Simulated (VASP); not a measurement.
Si:

```
CELL_PARAMETERS angstrom
-2.40925 2.40925 1.32266
2.40925 -2.40925 1.32266
2.40925 2.40925 -1.32266
ATOMIC_POSITIONS crystal
Si 0.29057 0.75078 0.45830
Si 0.45943 0.49922 0.04170
```

This cell differs from its parent crystal: atom 1 moved 0.45 Å.

* Program: VASP 6.6.1
* Task: relaxation of cell and atoms
* Functional: PBE
* Potentials or basis: VASP PAW PBE potentials, release 64 (Si)
* Cutoff: 600 eV
* k mesh: 14 × 14 × 14
* Occupations: gaussian, width 0.15 eV
* Spin: no spin polarisation

At the start: pressure 11.7 GPa; volume 15.35 Å³/atom.

Question: Where does the relaxation end?

Answer: Over 32 steps the energy falls by 404.0 meV/atom; space group I4_1/amd (No. 141, to 0.05 Å).

The path:
```csv
step,energy change (eV),largest force (eV/Å),pressure (GPa),volume (Å³)
1,0.0000,5.0984,11.69,30.71
2,-0.3617,0.4502,-6.97,35.44
3,-0.4297,0.2800,-7.18,34.87
4,-0.5060,0.1608,-7.15,34.31
5,-0.6936,0.3737,-4.38,32.54
6,-0.6904,0.6970,-3.10,32.21
7,-0.6951,0.4831,-3.93,32.41
8,-0.7497,0.4674,-0.08,30.92
9,-0.7607,0.4364,3.07,29.98
10,-0.7940,0.2441,2.54,29.98
11,-0.7987,0.0875,2.54,29.97
12,-0.8054,0.0352,-0.65,30.83
13,-0.8056,0.0400,-0.23,30.70
14,-0.8062,0.0269,-0.08,30.66
15,-0.8063,0.0202,0.05,30.63
16,-0.8064,0.0232,0.00,30.64
17,-0.8065,0.0270,-0.05,30.66
18,-0.8064,0.0349,-0.17,30.70
19,-0.8065,0.0296,-0.09,30.67
20,-0.8065,0.0291,-0.08,30.67
21,-0.8066,0.0276,-0.04,30.66
22,-0.8069,0.0249,0.05,30.65
23,-0.8072,0.0218,0.21,30.62
24,-0.8075,0.0262,0.52,30.55
25,-0.8075,0.0260,0.47,30.57
26,-0.8077,0.0256,0.33,30.61
27,-0.8079,0.0256,0.04,30.69
28,-0.8079,0.0259,-0.05,30.72
29,-0.8079,0.0227,-0.05,30.72
30,-0.8080,0.0134,-0.05,30.72
31,-0.8080,0.0089,-0.05,30.72
32,-0.8081,0.0056,-0.05,30.72
```

Final structure:
```cif
data_structure
_symmetry_space_group_name_H-M 'P 1'
_symmetry_Int_Tables_number 1
_cell_length_a 3.6459
_cell_length_b 3.6454
_cell_length_c 3.6454
_cell_angle_alpha 97.633
_cell_angle_beta 97.769
_cell_angle_gamma 137.051
_cell_volume 30.72
loop_
_atom_site_label
_atom_site_type_symbol
_atom_site_fract_x
_atom_site_fract_y
_atom_site_fract_z
_atom_site_occupancy
Si1 Si 0.25157 0.75144 0.49995 1
Si2 Si 0.49843 0.49856 0.00005 1
```

Caveat: the cell differs from its parent crystal (atom 1 moved 0.45 Å).

Timing: the PBE cell relaxation behind this (2 atoms in its input) took 61 min of wall time on one MPI rank of Intel Xeon 6975P-C (Granite Rapids). Launch command: `mpirun -np 1 vasp_std > vasp.out`. The host was shared with other jobs.
